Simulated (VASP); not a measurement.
# MgTl (Pm-3m) in VASP: further runs

Runs on MgTl. Level: PBE. Tasks: single point, relaxation of cell and atoms.

Program: VASP 6.6.1. These are calculated values, not measurements. Logs are shortened: lines on timing, memory, paths and dates and some standing lists are left out, and cuts for length are marked.

**1. The cell of the first run**

It takes space group Pm-3m (No. 221, cubic). Conventional cell: a = 3.696 Å, b = 3.696 Å, c = 3.696 Å, α = 90.00°, β = 90.00°, γ = 90.00°. Mg (site symmetry m-3m) has 8 Tl at 3.20 Å and 6 Mg at 3.70 Å within 4.2 Å. Tl (site symmetry m-3m) has 8 Mg at 3.20 Å and 6 Tl at 3.70 Å within 4.2 Å.

**2. Single point, PBE**

The input, INCAR:

```
SYSTEM = MgTl
PREC = Accurate
ENCUT = 520
EDIFF = 1E-7
ISMEAR = -1
SIGMA = 0.15
LREAL = .False.
LASPH = .True.
NELM = 100
ALGO = Normal
ISIF = 2
LWAVE = .False.
LCHARG = .True.
GGA = PE
LELF = .True.
LVHAR = .True.
NBANDS = 14
```

The input, KPOINTS:

```
regular mesh
0
Gamma
  12 12 12
  0 0 0
```

The input, POSCAR:

```
MgTl
1.0
    3.6964994278      0.0000000000      0.0000000000
    0.0000000000      3.6964994278      0.0000000000
    0.0000000000      0.0000000000      3.6964994278
Mg Tl
1 1
Direct
    0.0000000000      0.0000000000      0.0000000000
    0.5000000000      0.5000000000      0.5000000000
```

Potentials or basis: VASP PAW PBE potentials, release 64 (Mg, Tl_d).

The run is started by

```console
cat potpaw_PBE.64/Mg/POTCAR potpaw_PBE.64/Tl_d/POTCAR > POTCAR
mpirun -np 1 vasp_std > vasp.out
```

OUTCAR:

```text
SYSTEM = MgTl
   PREC = Accurate
   ENCUT = 520
   EDIFF = 1E-7
   ISMEAR = -1
   LREAL = .False.
   LASPH = .True.
   NELM = 100
   ISIF = 2
   GGA = PE

 ion  position               nearest neighbor table
   1  0.000  0.000  0.000-   2 3.20   2 3.20   2 3.20   2 3.20   2 3.20   2 3.20   2 3.20   2 3.20

   2  0.500  0.500  0.500-   1 3.20   1 3.20   1 3.20   1 3.20   1 3.20   1 3.20   1 3.20   1 3.20

  LATTYP: Found a simple cubic cell.
 ALAT       =     3.6964994278

  Lattice vectors:

 A1 = (   3.6964994278,   0.0000000000,   0.0000000000)
 A2 = (   0.0000000000,   3.6964994278,   0.0000000000)
 A3 = (   0.0000000000,   0.0000000000,   3.6964994278)

Analysis of symmetry for initial positions (statically):
=====================================================================
 Subroutine PRICEL returns:
 Original cell was already a primitive cell.

 Routine SETGRP: Setting up the symmetry group for a
 simple cubic supercell.

 Subroutine GETGRP returns: Found 48 space group operations
 (whereof 48 operations were pure point group operations)
 out of a pool of 48 trial point group operations.

The static configuration has the point symmetry O_h .

Analysis of symmetry for dynamics (positions and initial velocities):
=====================================================================
 Subroutine PRICEL returns:
 Original cell was already a primitive cell.

 Routine SETGRP: Setting up the symmetry group for a
 simple cubic supercell.

 Subroutine GETGRP returns: Found 48 space group operations
 (whereof 48 operations were pure point group operations)
 out of a pool of 48 trial point group operations.

The dynamic configuration has the point symmetry O_h .

 Subroutine INISYM returns: Found 48 space group operations
 (whereof 48 operations are pure point group operations),
 and found     1 'primitive' translations

----------------------------------------------------------------------------------------

                                     Primitive cell

  volume of cell :      50.5094

  direct lattice vectors                    reciprocal lattice vectors
     3.696499428  0.000000000  0.000000000     0.270526215  0.000000000  0.000000000
     0.000000000  3.696499428  0.000000000     0.000000000  0.270526215  0.000000000
     0.000000000  0.000000000  3.696499428     0.000000000  0.000000000  0.270526215

  length of vectors
     3.696499428  3.696499428  3.696499428     0.270526215  0.270526215  0.270526215

  position of ions in fractional coordinates (direct lattice)
     0.000000000  0.000000000  0.000000000
     0.500000000  0.500000000  0.500000000

  ion indices of the primitive-cell ions
   primitive index   ion index
                 1           1
                 2           2

----------------------------------------------------------------------------------------

 KPOINTS: regular mesh

Automatic generation of k-mesh.
 Grid dimensions read from file:
 generate k-points for:   12   12   12

 Generating k-lattice:

  Cartesian coordinates                     Fractional coordinates (reciprocal lattice)
     0.022543851  0.000000000  0.000000000     0.083333333  0.000000000  0.000000000
     0.000000000  0.022543851  0.000000000     0.000000000  0.083333333  0.000000000
     0.000000000  0.000000000  0.022543851     0.000000000  0.000000000  0.083333333

  Length of vectors
     0.022543851  0.022543851  0.022543851

  Shift w.r.t. Gamma in fractional coordinates (k-lattice)
     0.000000000  0.000000000  0.000000000

 Subroutine IBZKPT returns following result:
 ===========================================

 Found     84 irreducible k-points:

 Following reciprocal coordinates:
            Coordinates               Weight
  0.000000  0.000000  0.000000      1.000000
  0.083333  0.000000  0.000000      6.000000
  0.166667  0.000000  0.000000      6.000000
  0.250000  0.000000  0.000000      6.000000
  0.333333  0.000000  0.000000      6.000000
  0.416667  0.000000  0.000000      6.000000
[... 16 lines left out ...]
  0.333333  0.333333  0.000000     12.000000
  0.416667  0.333333  0.000000     24.000000
 [... further k-points ...]
   k-points           NKPTS =     84   k-points in BZ     NKDIM =     84   number of bands    NBANDS=     14
   number of dos      NEDOS =    301   number of ions     NIONS =      2
   total plane-waves  NPLWV =  21952
   dimension x,y,z NGX =    28 NGY =   28 NGZ =   28
   dimension x,y,z NGXF=    56 NGYF=   56 NGZF=   56
   ions per type =               1   1
   NGX,Y,Z   is equivalent  to a cutoff of  12.59, 12.59, 12.59 a.u.
   NGXF,Y,Z  is equivalent  to a cutoff of  25.19, 25.19, 25.19 a.u.
 SYSTEM =  MgTl
   PREC   = accura    normal or accurate (medium, high low for compatibility)
   ISTART =      0    job   : 0-new  1-cont  2-samecut
   ICHARG =      2    charge: 1-file 2-atom 10-const
   ISPIN  =      1    spin polarized calculation?
   LNONCOLLINEAR =      F non collinear calculations
   LSORBIT =      F    spin-orbit coupling
   LASPH  =      T    aspherical Exc in radial PAW
   ENCUT  =  520.0 eV  38.22 Ry    6.18 a.u.   6.87  6.87  6.87*2*pi/ulx,y,z
   NELM   =    100;   NELMIN=  2; NELMDL= -5     # of ELM steps
   EDIFF  = 0.1E-06   stopping-criterion for ELM
   LREAL  =      F    real-space projection
   EDIFFG = 0.1E-05   stopping-criterion for IOM
   NSW    =      0    number of steps for IOM
   IBRION =     -1    ionic relax: 0-MD 1-quasi-New 2-CG
   NFREE  =      0    steps in history (QN), initial steepest desc. (CG)
   ISIF   =      2    stress and relaxation
   ISYM   =      2    0-nonsym 1-usesym 2-fastsym
   POTIM  = 0.5000    time-step for ionic-motion
   TEBEG  =    0.0;   TEEND  =   0.0 temperature during run
   PSTRESS=    0.0 pullay stress
   NELECT =      15.0000    total number of electrons
   NUPDOWN=      -1.0000    fix difference up-down
   EMIN   =  10.00;   EMAX   =-10.00  energy-range for DOS
   EFERMI =   0.00;   METHOD = LEGACY
   ISMEAR =    -1;   SIGMA  =   0.15  broadening in eV -4-tet -1-fermi 0-gaus
   EFERMI_NEDOS =   21; number of points for ismear=-14 and -15
   IALGO  =     38    algorithm
   IMIX   =      4    mixing-type and parameters
     AMIX     =   0.40;   BMIX     =  1.00
     AMIX_MAG =   1.60;   BMIX_MAG =  1.00
  volume/ion in A,a.u.               =      25.25       170.43
  Fermi-wavevector in a.u.,A,eV,Ry     =   1.092231  2.064018 16.231331  1.192969
  Thomas-Fermi vector in A             =   2.228493
   LORBIT       =      0    0 simple, 1 ext, 2 COOP (PROOUT), +10 PAW based schemes
   GGA     = PE    functional components
   LHFCALC =     F    Hartree Fock is set to
   AEXX    =    0.0000 exact exchange contribution
   IVDW    =     0    specifies the selected vdW correction
   LEPSILON=     F    determine dielectric tensor
   LRPA    =     F    only Hartree local field effects (RPA)
 non-spin polarized calculation
  energy-cutoff  :      520.00
  volume of cell :       50.51
 maximum number of plane-waves:      1388
 NGX is ok and might be reduce to    28
   NGX = 13   NGY = 13   NGZ = 13

 number of electron      15.0000003 magnetization

 Free energy of the ion-electron system (eV)
  ---------------------------------------------------
  ext. energy  EPLUGINS =         0.00000000
  ---------------------------------------------------
  free energy    TOTEN  =        -3.83774741 eV

  energy without entropy =       -3.77772622  energy(sigma->0) =       -3.80773682

 E-fermi :   5.1475     XC(G=0):  -9.5207

 val. band max:        5.1271372078   @ k =   0.2500   0.2500   0.2500
 cond. band min:       5.1742483361   @ k =   0.4167   0.2500   0.0000
 fundamental gap:      0.0471111283
 Fermi energy:         5.1475206648

 k-point     1 :       0.0000    0.0000    0.0000
  band No.  band energies     occupation
      1      -6.5424      2.00000
      2      -6.5424      2.00000
      3      -6.2396      2.00000
      4      -6.2396      2.00000
      5      -6.2396      2.00000
      6      -4.1237      2.00000
      7       7.5310      0.00000
      8       7.5310      0.00000
      9       7.5310      0.00000
     10       8.1420      0.00000
     11      10.3301      0.00000
     12      10.3301      0.00000
     13      18.1508      0.00000
     14      18.1508      0.00000

 k-point     2 :       0.0833    0.0000    0.0000
  band No.  band energies     occupation
      1      -6.5405      2.00000
      2      -6.5250      2.00000
      3      -6.2473      2.00000
      4      -6.2473      2.00000
      5      -6.2389      2.00000
      6      -4.0464      2.00000
      7       6.3307      0.00075
      8       7.6195      0.00000
      9       7.6195      0.00000
     10       8.7439      0.00000
     11      10.3689      0.00000
     12      11.1112      0.00000
     13      17.2152      0.00000
     14      17.2152      0.00000

 k-point     3 :       0.1667    0.0000    0.0000
  band No.  band energies     occupation
      1      -6.5352      2.00000
      2      -6.4788      2.00000
      3      -6.2680      2.00000
      4      -6.2680      2.00000
      5      -6.2367      2.00000
      6      -3.8140      2.00000
      7       4.7793      1.84186
      8       7.8797      0.00000
      9       7.8797      0.00000
     10       9.1183      0.00000
     11      10.4827      0.00000
     12      12.8373      0.00000
     13      15.8281      0.00000
     14      15.8281      0.00000
[... 324 lines left out ...]
 k-point    23 :       0.3333    0.3333    0.0000
  band No.  band energies     occupation
      1      -6.4588      2.00000
      2      -6.4332      2.00000
      3      -6.3138      2.00000
      4      -6.3115      2.00000
      5      -6.2026      2.00000
      6      -1.7737      2.00000
      7       3.0665      2.00000
      8       3.4880      1.99997
      9       7.6719      0.00000
     10      10.1851      0.00000
     11      11.7820      0.00000
     12      13.5228      0.00000
     13      14.2857      0.00000
     14      15.4584      0.00000

 k-point    24 :       0.4167    0.3333    0.0000
  band No.  band energies     occupation
      1      -6.4886      2.00000
      2      -6.4240      2.00000
      3      -6.3322      2.00000
      4      -6.3099      2.00000
      5      -6.1558      2.00000
      6      -1.2608      2.00000
      7       2.2419      2.00000
      8       3.8671      1.99961
      9       6.6946      0.00007
     10      10.7976      0.00000
     11      12.3195      0.00000
     12      13.0054      0.00000
     13      13.7152      0.00000
     14      15.5758      0.00000

 [... further k-points ...]
[... 5 lines left out ...]
  --------------------------------------------------------------------------------------
  -------------------------------------------------------------------------------------
  Total       -0.0390958     -0.0390958     -0.0390958     -0.0000000      0.0000000      0.0000000
  in kB       -1.2401356     -1.2401356     -1.2401356     -0.0000000      0.0000000      0.0000000
  external PRESSURE =      -1.2401356 kB  Pullay stress =       0.0000000 kB

 VOLUME and BASIS-vectors are now :
 -----------------------------------------------------------------------------
  energy-cutoff  :      520.00
  volume of cell :       50.51
      direct lattice vectors                 reciprocal lattice vectors
     3.696499428  0.000000000  0.000000000     0.270526215  0.000000000  0.000000000
     0.000000000  3.696499428  0.000000000     0.000000000  0.270526215  0.000000000
     0.000000000  0.000000000  3.696499428     0.000000000  0.000000000  0.270526215

 POSITION                                       TOTAL-FORCE (eV/Angst)
 -----------------------------------------------------------------------------------
      0.00000      0.00000      0.00000         0.000000      0.000000      0.000000
      1.84825      1.84825      1.84825         0.000000      0.000000      0.000000
 -----------------------------------------------------------------------------------
    total drift:                                0.000000      0.000000      0.000000

  FREE ENERGIE OF THE ION-ELECTRON SYSTEM (eV)
  ---------------------------------------------------
  free  energy   TOTEN  =        -3.8377474071 eV

  energy  without entropy=       -3.7777262238  energy(sigma->0) =       -3.80773682
```

Wall time 37 s (1 thread of Intel Xeon Platinum 8488C (Sapphire Rapids), shared host); peak memory 0.2 GiB.

Results:

```yaml
Free_energy: -3.8377 eV
Pressure: -0.1 GPa
Band_gap_on_the_k_mesh: zero (an odd number of electrons rules out a gap without spin polarisation)
```

Caveat: spin-orbit coupling is left out, which moves the levels of the heavy elements.

**3. Relaxation of cell and atoms, PBE**

This run uses another cell than the first one, of 25.19 Å³/atom.

The input, INCAR:

```
PREC = Accurate
ENCUT = 600
EDIFF = 1E-6
ISMEAR = -1
SIGMA = 0.15
LREAL = F
LASPH = T
NELM = 100
ALGO = Normal
ISIF = 3
LWAVE = F
LCHARG = F
GGA = PE
IBRION = 2
NSW = 80
EDIFFG = -0.001
```

The input, KPOINTS:

```
regular mesh
0
Gamma
  12 12 12
```

The input, POSCAR:

```
MgTl
1.0
    3.6934863107      0.0000000000      0.0000000000
    0.0000000000      3.6934863107      0.0000000000
    0.0000000000      0.0000000000      3.6934863107
Mg Tl
1 1
Direct
    0.0000000000      0.0000000000      0.0000000000
    0.5000000000      0.5000000000      0.5000000000
```

Potentials or basis: VASP PAW PBE potentials, release 64 (Mg, Tl_d).

The run is started by

```console
cat potpaw_PBE.64/Mg/POTCAR potpaw_PBE.64/Tl_d/POTCAR > POTCAR
mpirun -np 1 vasp_std > vasp.out
```

OUTCAR:

```text
PREC = Accurate
   ENCUT = 600
   EDIFF = 1E-6
   ISMEAR = -1
   LREAL = F
   LASPH = T
   NELM = 100
   ISIF = 3
   GGA = PE
   IBRION = 2
   NSW = 80
   EDIFFG = -0.001

 ion  position               nearest neighbor table
   1  0.000  0.000  0.000-   2 3.20   2 3.20   2 3.20   2 3.20   2 3.20   2 3.20   2 3.20   2 3.20

   2  0.500  0.500  0.500-   1 3.20   1 3.20   1 3.20   1 3.20   1 3.20   1 3.20   1 3.20   1 3.20

  LATTYP: Found a simple cubic cell.
 ALAT       =     3.6934863107

  Lattice vectors:

 A1 = (   3.6934863107,   0.0000000000,   0.0000000000)
 A2 = (   0.0000000000,   3.6934863107,   0.0000000000)
 A3 = (   0.0000000000,   0.0000000000,   3.6934863107)

Analysis of symmetry for initial positions (statically):
=====================================================================
 Subroutine PRICEL returns:
 Original cell was already a primitive cell.

[... 257 lines left out ...]
 Fermi energy:         5.1746374129

 k-point     1 :       0.0000    0.0000    0.0000
  band No.  band energies     occupation
      1      -6.5214      2.00000
      2      -6.5214      2.00000
      3      -6.2159      2.00000
      4      -6.2159      2.00000
      5      -6.2159      2.00000
      6      -4.1156      2.00000
      7       7.5609      0.00000
      8       7.5609      0.00000
      9       7.5609      0.00000
     10       8.1931      0.00000
     11      10.3618      0.00000
[... 309 lines left out ...]
 k-point    24 :       0.4167    0.3333    0.0000
  band No.  band energies     occupation
      1      -6.4673      2.00000
      2      -6.4021      2.00000
      3      -6.3093      2.00000
      4      -6.2867      2.00000
      5      -6.1315      2.00000
      6      -1.2421      2.00000
      7       2.2613      2.00000
      8       3.8899      1.99962
      9       6.7262      0.00006
     10      10.8371      0.00000
     11      12.3601      0.00000

 [... further k-points ...]
[... 5 lines left out ...]
  --------------------------------------------------------------------------------------
  -------------------------------------------------------------------------------------
  Total       -0.0010421     -0.0010421     -0.0010421      0.0000000      0.0000000     -0.0000000
  in kB       -0.0331575     -0.0331575     -0.0331575      0.0000000      0.0000000     -0.0000000
  external PRESSURE =      -0.0331575 kB  Pullay stress =       0.0000000 kB
[... 17 lines left out ...]
  FREE ENERGIE OF THE ION-ELECTRON SYSTEM (eV)
  ---------------------------------------------------
  free  energy   TOTEN  =        -3.8377807371 eV

  energy  without entropy=       -3.7778975611  energy(sigma->0) =       -3.80783915

 reached required accuracy - stopping structural energy minimisation
```

CONTCAR:

```text
MgTl
   1.00000000000000
     3.6926929759536762   -0.0000000000000000    0.0000000000000000
    -0.0000000000000000    3.6926929759536762    0.0000000000000000
    -0.0000000000000000   -0.0000000000000000    3.6926929759536762
  Mg              Tl
     1     1
Direct
     0.0000000000000000    0.0000000000000000    0.0000000000000000
     0.5000000000000000    0.5000000000000000    0.5000000000000000

  0.00000000E+00  0.00000000E+00  0.00000000E+00
  0.00000000E+00  0.00000000E+00  0.00000000E+00
```

Run time: 61 s. Hardware: 1 thread of Intel Xeon Platinum 8488C (Sapphire Rapids), shared host; peak memory 0.22 GiB.

What came out:

```yaml
Free_energy: -3.8378 eV
Relaxed_volume: 25.18 Å³/atom
Relaxed_cell: a = 3.693 Å, b = 3.693 Å, c = 3.693 Å, α = 90.00°, β = 90.00°, γ = 90.00°
Space_group_after_relaxing_to_0.1_Å: Pm-3m (No. 221)
Energy_gained_by_relaxing: 0.0 meV/atom
Ionic_steps: 3
Pressure_after_relaxing: 0.0 GPa
Band_gap_on_the_k_mesh: zero (an odd number of electrons rules out a gap without spin polarisation)
```

Final structure:
```
Mg Tl
1.0
     3.69269    0.00000    0.00000
     0.00000    3.69269    0.00000
     0.00000    0.00000    3.69269
Mg Tl
1 1
Direct
  0.00000 0.00000 0.00000
  0.50000 0.50000 0.50000
```

Caveat: spin-orbit coupling is left out, which moves the levels of the heavy elements.

The gap in the log of VASP goes by the Fermi energy; the results here count the filled bands.